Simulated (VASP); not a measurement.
# KMg6Cd (Amm2) in VASP: single point with r2SCAN

Aim: the single point of KMg6Cd with r2SCAN.

Everything below comes from runs of VASP 6.6.1. Logs are shortened: lines on timing, memory, paths and dates and some standing lists are left out, and cuts for length are marked.

### Step 1. The cell of the first run

Symmetry: Amm2, No. 38, orthorhombic system. Conventional cell: a = 5.131 Å, b = 6.459 Å, c = 12.545 Å, α = 90.00°, β = 90.00°, γ = 90.00°. K (site symmetry mm2) has 14 Mg at 3.28 to 4.39 Å and 2 Cd at 3.33 Å within 4.4 Å. Within 4.1 Å of Mg (site symmetry m) lie 8 Mg at 3.10 to 3.82 Å and 2 Cd at 3.16 Å and 2 K at 3.37 to 3.69 Å. Mg (site symmetry mm2) has 10 Mg at 3.19 to 3.82 Å and 2 K at 3.28 Å within 4.2 Å. Within 3.9 Å of Mg (site symmetry m) lie 1 Cd at 3.00 Å and 8 Mg at 3.10 to 3.57 Å and 2 K at 3.44 Å. Mg (site symmetry mm2) has 2 Cd at 3.29 Å and 10 Mg at 3.29 to 3.57 Å and 4 K at 4.39 Å within 4.4 Å. Cd (site symmetry mm2) has 8 Mg at 3.00 to 3.29 Å and 2 K at 3.33 Å within 3.9 Å.

### Step 2. Single point, r2SCAN

File POSCAR:

```
KMg6Cd
1.0
    5.1306328265      0.0000000000      0.0000000000
    0.0000000000      3.2295522787      6.2725903082
    0.0000000000     -3.2295522787      6.2725903082
K Mg Cd
1 6 1
Direct
    0.0000000000      0.8072580568      0.8072580568
    0.0000000000      0.3161964554      0.8308263740
    0.0000000000      0.8308263740      0.3161964554
    0.0000000000      0.3515815288      0.3515815288
    0.5000000000      0.1896525635      0.6797487876
    0.5000000000      0.6797487876      0.1896525635
    0.5000000000      0.1871411033      0.1871411033
    0.5000000000      0.6375961307      0.6375961307
```

File INCAR.step1:

```
  ALGO = Normal
  EDIFF = 1E-4
  ENCUT = 520
  GGA = PE
  ISMEAR = 0
  LASPH = T
  LCHARG = F
  LREAL = F
  LWAVE = T
  NBANDS = 26
  NELM = 80
  PREC = Accurate
  SIGMA = 0.1
```

File INCAR.step2:

```
  ALGO = Normal
  EDIFF = 1E-6
  ENCUT = 520
  ISIF = 2
  ISMEAR = 0
  ISTART = 1
  LASPH = T
  LCHARG = T
  LELF = T
  LMIXTAU = T
  LREAL = F
  LVHAR = T
  LWAVE = F
  METAGGA = R2SCAN
  NBANDS = 26
  NELM = 80
  PREC = Accurate
  SIGMA = 0.1
```

File KPOINTS:

```
k-points
0
Gamma
  6 6 6
```

Potentials or basis: VASP PAW PBE potentials, release 64 (K_sv, Mg, Cd).

Launch:

```bash
$ cat potpaw_PBE.64/K_sv/POTCAR potpaw_PBE.64/Mg/POTCAR potpaw_PBE.64/Cd/POTCAR > POTCAR
$ cp INCAR.step1 INCAR
$ mpirun -np 1 vasp_std > vasp.out
$ cp INCAR.step2 INCAR
$ mpirun -np 1 vasp_std > vasp.out
```

OUTCAR:

```text
EDIFF = 1E-6
   ENCUT = 520
   ISIF = 2
   ISMEAR = 0
   ISTART = 1
   LASPH = T
   LREAL = F
   METAGGA = R2SCAN
   NELM = 80
   PREC = Accurate

 ion  position               nearest neighbor table
   1  0.000  0.807  0.807-   4 3.28   4 3.28   8 3.33   8 3.33   2 3.37   3 3.37   5 3.44   5 3.44
                             6 3.44   6 3.44   3 3.69   2 3.69
   2  0.000  0.316  0.831-   5 3.10   5 3.10   3 3.14   8 3.16   8 3.16   4 3.24   3 3.32   7 3.33
                             7 3.33   1 3.37   1 3.69
   3  0.000  0.831  0.316-   6 3.10   6 3.10   2 3.14   8 3.16   8 3.16   4 3.24   2 3.32   7 3.33
                             7 3.33   1 3.37   1 3.69
   4  0.000  0.352  0.352-   5 3.19   6 3.19   5 3.19   6 3.19   2 3.24   3 3.24   1 3.28   1 3.28
                             7 3.29   7 3.29
   5  0.500  0.190  0.680-   8 3.00   2 3.10   2 3.10   6 3.17   4 3.19   4 3.19   6 3.29   1 3.44
                             1 3.44   7 3.49   7 3.57
   6  0.500  0.680  0.190-   8 3.00   3 3.10   3 3.10   5 3.17   4 3.19   4 3.19   5 3.29   1 3.44
                             1 3.44   7 3.49   7 3.57
   7  0.500  0.187  0.187-   8 3.29   8 3.29   4 3.29   4 3.29   2 3.33   2 3.33   3 3.33   3 3.33
                             6 3.49   5 3.49   5 3.57   6 3.57
   8  0.500  0.638  0.638-   5 3.00   6 3.00   2 3.16   3 3.16   2 3.16   3 3.16   7 3.29   7 3.29
                             1 3.33   1 3.33

  LATTYP: Found a base centered orthorhombic cell.
 ALAT       =     6.4591045574
 B/A-ratio  =     1.9422476452
 C/A-ratio  =     0.7943257120

  Lattice vectors:

 A1 = (   0.0000000000,   3.2295522787,  -6.2725903082)
 A2 = (   0.0000000000,   3.2295522787,   6.2725903082)
 A3 = (   5.1306328265,   0.0000000000,   0.0000000000)

Analysis of symmetry for initial positions (statically):
=====================================================================
 Subroutine PRICEL returns:
 Original cell was already a primitive cell.

 Routine SETGRP: Setting up the symmetry group for a
 base centered orthorhombic supercell.

 Subroutine GETGRP returns: Found  4 space group operations
 (whereof  4 operations were pure point group operations)
 out of a pool of  8 trial point group operations.

The static configuration has the point symmetry C_2v.

Analysis of symmetry for dynamics (positions and initial velocities):
=====================================================================
 Subroutine PRICEL returns:
 Original cell was already a primitive cell.

 Routine SETGRP: Setting up the symmetry group for a
 base centered orthorhombic supercell.

 Subroutine GETGRP returns: Found  4 space group operations
 (whereof  4 operations were pure point group operations)
 out of a pool of  8 trial point group operations.

The dynamic configuration has the point symmetry C_2v.

 Subroutine INISYM returns: Found  4 space group operations
 (whereof  4 operations are pure point group operations),
 and found     1 'primitive' translations

----------------------------------------------------------------------------------------

                                     Primitive cell

  volume of cell :     207.8692

  direct lattice vectors                    reciprocal lattice vectors
     5.130632827  0.000000000  0.000000000     0.194907730  0.000000000  0.000000000
     0.000000000  3.229552279  6.272590308     0.000000000  0.154820222  0.079711885
     0.000000000 -3.229552279  6.272590308     0.000000000 -0.154820222  0.079711885

  length of vectors
     5.130632827  7.055168112  7.055168112     0.194907730  0.174135826  0.174135826

  position of ions in fractional coordinates (direct lattice)
     0.000000000  0.807258057  0.807258057
     0.000000000  0.316196455  0.830826374
     0.000000000  0.830826374  0.316196455
     0.000000000  0.351581529  0.351581529
     0.500000000  0.189652563  0.679748788
     0.500000000  0.679748788  0.189652563
     0.500000000  0.187141103  0.187141103
     0.500000000  0.637596131  0.637596131

  ion indices of the primitive-cell ions
   primitive index   ion index
                 1           1
                 2           2
                 3           3
                 4           4
                 5           5
                 6           6
                 7           7
                 8           8

----------------------------------------------------------------------------------------

 KPOINTS: k-points

Automatic generation of k-mesh.
 Grid dimensions read from file:
 generate k-points for:    6    6    6

 Generating k-lattice:

  Cartesian coordinates                     Fractional coordinates (reciprocal lattice)
     0.032484622  0.000000000  0.000000000     0.166666667  0.000000000  0.000000000
     0.000000000  0.025803370  0.013285314     0.000000000  0.166666667  0.000000000
     0.000000000 -0.025803370  0.013285314     0.000000000  0.000000000  0.166666667

  Length of vectors
     0.032484622  0.029022638  0.029022638

  Shift w.r.t. Gamma in fractional coordinates (k-lattice)
     0.000000000  0.000000000  0.000000000

 Subroutine IBZKPT returns following result:
 ===========================================

 Found     52 irreducible k-points:

 Following reciprocal coordinates:
            Coordinates               Weight
  0.000000  0.000000  0.000000      1.000000
  0.166667  0.000000  0.000000      2.000000
  0.333333  0.000000  0.000000      2.000000
  0.500000  0.000000  0.000000      1.000000
  0.000000  0.166667  0.000000      4.000000
  0.166667  0.166667  0.000000      8.000000
[... 16 lines left out ...]
  0.333333  0.333333  0.166667      8.000000
  0.500000  0.333333  0.166667      4.000000
 [... further k-points ...]
   k-points           NKPTS =     52   k-points in BZ     NKDIM =     52   number of bands    NBANDS=     26
   number of dos      NEDOS =    301   number of ions     NIONS =      8
   total plane-waves  NPLWV = 116640
   dimension x,y,z NGX =    40 NGY =   54 NGZ =   54
   dimension x,y,z NGXF=    80 NGYF=  108 NGZF=  108
   ions per type =               1   6   1
   NGX,Y,Z   is equivalent  to a cutoff of  12.96, 12.72, 12.72 a.u.
   NGXF,Y,Z  is equivalent  to a cutoff of  25.92, 25.45, 25.45 a.u.
 SYSTEM =  unknown system
   PREC   = accura    normal or accurate (medium, high low for compatibility)
   ISTART =      1    job   : 0-new  1-cont  2-samecut
   ICHARG =      0    charge: 1-file 2-atom 10-const
   ISPIN  =      1    spin polarized calculation?
   LNONCOLLINEAR =      F non collinear calculations
   LSORBIT =      F    spin-orbit coupling
   LASPH  =      T    aspherical Exc in radial PAW
   ENCUT  =  520.0 eV  38.22 Ry    6.18 a.u.   9.54 13.12 13.12*2*pi/ulx,y,z
   NELM   =     80;   NELMIN=  2; NELMDL=  0     # of ELM steps
   EDIFF  = 0.1E-05   stopping-criterion for ELM
   LREAL  =      F    real-space projection
[... 7 lines left out ...]
   TEBEG  =    0.0;   TEEND  =   0.0 temperature during run
   PSTRESS=    0.0 pullay stress
   NELECT =      33.0000    total number of electrons
   NUPDOWN=      -1.0000    fix difference up-down
   EMIN   =  10.00;   EMAX   =-10.00  energy-range for DOS
   EFERMI =   0.00;   METHOD = LEGACY
   ISMEAR =     0;   SIGMA  =   0.10  broadening in eV -4-tet -1-fermi 0-gaus
   EFERMI_NEDOS =   21; number of points for ismear=-14 and -15
   IALGO  =     38    algorithm
   IMIX   =      4    mixing-type and parameters
     AMIX     =   0.40;   BMIX     =  1.00
     AMIX_MAG =   1.60;   BMIX_MAG =  1.00
  volume/ion in A,a.u.               =      25.98       175.35
  Fermi-wavevector in a.u.,A,eV,Ry     =   0.886440  1.675129 10.691133  0.785776
  Thomas-Fermi vector in A             =   2.007607
   LORBIT       =      0    0 simple, 1 ext, 2 COOP (PROOUT), +10 PAW based schemes
   METAGGA = R2SCAN    functional components
   LHFCALC =     F    Hartree Fock is set to
   AEXX    =    0.0000 exact exchange contribution
   IVDW    =     0    specifies the selected vdW correction
   LEPSILON=     F    determine dielectric tensor
   LRPA    =     F    only Hartree local field effects (RPA)
 non-spin polarized calculation
 Gauss-broadening in eV      SIGMA  =   0.10
  energy-cutoff  :      520.00
  volume of cell :      207.87
 maximum number of plane-waves:      5624
 NGX is ok and might be reduce to    40
   NGX = 19   NGY = 27   NGZ = 27

 number of electron      33.0000000 magnetization

 Free energy of the ion-electron system (eV)
  ---------------------------------------------------
  ext. energy  EPLUGINS =         0.00000000
  ---------------------------------------------------
  free energy    TOTEN  =       -49.80049785 eV

  energy without entropy =      -49.78681110  energy(sigma->0) =      -49.79365447

 E-fermi :   2.0656     XC(G=0):  -8.9709

 val. band max:        2.0414258977   @ k =   0.0000  -0.1667   0.1667
 cond. band min:       2.0720815309   @ k =   0.0000   0.3333   0.0000
 fundamental gap:      0.0306556332
 Fermi energy:         2.0655793422

 k-point     1 :       0.0000    0.0000    0.0000
  band No.  band energies     occupation
      1     -30.1512      2.00000
      2     -13.0097      2.00000
      3     -12.9671      2.00000
      4     -12.9335      2.00000
      5      -7.1010      2.00000
      6      -7.0552      2.00000
[... 18 lines left out ...]
     25       5.8222      0.00000
     26       5.8392      0.00000

 k-point     2 :       0.1667    0.0000    0.0000
  band No.  band energies     occupation
      1     -30.1510      2.00000
      2     -13.0089      2.00000
      3     -12.9659      2.00000
      4     -12.9406      2.00000
      5      -7.0946      2.00000
      6      -7.0552      2.00000
[... 18 lines left out ...]
     25       6.9162      0.00000
     26       7.0560      0.00000

 k-point     3 :       0.3333    0.0000    0.0000
  band No.  band energies     occupation
      1     -30.1507      2.00000
      2     -13.0074      2.00000
      3     -12.9637      2.00000
      4     -12.9546      2.00000
      5      -7.0814      2.00000
      6      -7.0549      2.00000
[... 18 lines left out ...]
     25       7.7371      0.00000
     26       8.2153      0.00000

 k-point     4 :       0.5000    0.0000    0.0000
  band No.  band energies     occupation
      1     -30.1506      2.00000
      2     -13.0066      2.00000
      3     -12.9625      2.00000
      4     -12.9616      2.00000
      5      -7.0739      2.00000
      6      -7.0545      2.00000
[... 18 lines left out ...]
     25       8.0992      0.00000
     26       8.2438      0.00000

 k-point     5 :       0.0000    0.1667    0.0000
  band No.  band energies     occupation
      1     -30.1511      2.00000
      2     -13.0110      2.00000
      3     -12.9674      2.00000
      4     -12.9334      2.00000
      5      -7.1005      2.00000
      6      -7.0559      2.00000
[... 18 lines left out ...]
     25       5.8465      0.00000
     26       6.3149      0.00000

 k-point     6 :       0.1667    0.1667    0.0000
  band No.  band energies     occupation
      1     -30.1510      2.00000
      2     -13.0102      2.00000
      3     -12.9662      2.00000
      4     -12.9405      2.00000
      5      -7.0940      2.00000
      6      -7.0558      2.00000
[... 427 lines left out ...]
 k-point    21 :       0.0000    0.3333    0.1667
  band No.  band energies     occupation
      1     -30.1511      2.00000
      2     -13.0112      2.00000
      3     -12.9686      2.00000
      4     -12.9334      2.00000
      5      -7.0995      2.00000
      6      -7.0549      2.00000
[... 18 lines left out ...]
     25       6.3098      0.00000
     26       6.5436      0.00000

 k-point    22 :       0.1667    0.3333    0.1667
  band No.  band energies     occupation
      1     -30.1510      2.00000
      2     -13.0104      2.00000
      3     -12.9674      2.00000
      4     -12.9404      2.00000
      5      -7.0928      2.00000
      6      -7.0547      2.00000
[... 18 lines left out ...]
     25       5.9296      0.00000
     26       6.2103      0.00000

 k-point    23 :       0.3333    0.3333    0.1667
  band No.  band energies     occupation
      1     -30.1507      2.00000
      2     -13.0088      2.00000
      3     -12.9649      2.00000
      4     -12.9543      2.00000
      5      -7.0795      2.00000
      6      -7.0542      2.00000
[... 18 lines left out ...]
     25       6.4298      0.00000
     26       6.8057      0.00000

 k-point    24 :       0.5000    0.3333    0.1667
  band No.  band energies     occupation
      1     -30.1506      2.00000
      2     -13.0080      2.00000
      3     -12.9637      2.00000
      4     -12.9612      2.00000
      5      -7.0721      2.00000
      6      -7.0536      2.00000
[... 18 lines left out ...]
     25       6.3650      0.00000
     26       7.7022      0.00000

 [... further k-points ...]
[... 5 lines left out ...]
  --------------------------------------------------------------------------------------
  -------------------------------------------------------------------------------------
  Total       -0.2178946     -0.1236829     -0.1676368      0.0000000      0.0000000      0.0000000
  in kB       -1.6794492     -0.9533008     -1.2920813      0.0000000      0.0000000      0.0000000
  external PRESSURE =      -1.3082771 kB  Pullay stress =       0.0000000 kB

 VOLUME and BASIS-vectors are now :
 -----------------------------------------------------------------------------
  energy-cutoff  :      520.00
  volume of cell :      207.87
      direct lattice vectors                 reciprocal lattice vectors
     5.130632827  0.000000000  0.000000000     0.194907730  0.000000000  0.000000000
     0.000000000  3.229552279  6.272590308     0.000000000  0.154820222  0.079711885
     0.000000000 -3.229552279  6.272590308     0.000000000 -0.154820222  0.079711885

 POSITION                                       TOTAL-FORCE (eV/Angst)
 -----------------------------------------------------------------------------------
      0.00000      0.00000     10.12720         0.000000      0.000000     -0.016520
      0.00000     -1.66202      7.19480         0.000000      0.009782     -0.000923
      0.00000      1.66202      7.19480         0.000000     -0.009782     -0.000923
      0.00000      0.00000      4.41065         0.000000      0.000000      0.017708
      2.56532     -1.58279      5.45340         0.000000      0.007153      0.015953
      2.56532      1.58279      5.45340         0.000000     -0.007153      0.015953
      2.56532      0.00000      2.34772         0.000000      0.000000     -0.001811
      2.56532      0.00000      7.99876         0.000000      0.000000     -0.029437
 -----------------------------------------------------------------------------------
    total drift:                               -0.000000     -0.000000      0.000190

  FREE ENERGIE OF THE ION-ELECTRON SYSTEM (eV)
  ---------------------------------------------------
  free  energy   TOTEN  =       -49.8004978507 eV

  energy  without entropy=      -49.7868110977  energy(sigma->0) =      -49.79365447
```

Run time: 7.3 min. Hardware: 1 thread of Intel Xeon 6975P-C (Granite Rapids), shared host; peak memory 0.58 GiB.

What came out:

```yaml
Free_energy: -49.8005 eV
Pressure: -0.1 GPa
Largest_force: 0.029 eV/Å
Band_gap_on_the_k_mesh: zero (an odd number of electrons rules out a gap without spin polarisation)
```

Forces on the atoms (eV/Å):
```
K    0.000  0.000 -0.017
Mg   0.000  0.010 -0.001
Mg   0.000 -0.010 -0.001
Mg   0.000  0.000  0.018
Mg   0.000  0.007  0.016
Mg   0.000 -0.007  0.016
Mg   0.000  0.000 -0.002
Cd   0.000  0.000 -0.029
```

Caveat: the PAW data sets were made with another functional, which shifts forces and pressure a little.

The gap in the log of VASP goes by the Fermi energy; the results here count the filled bands.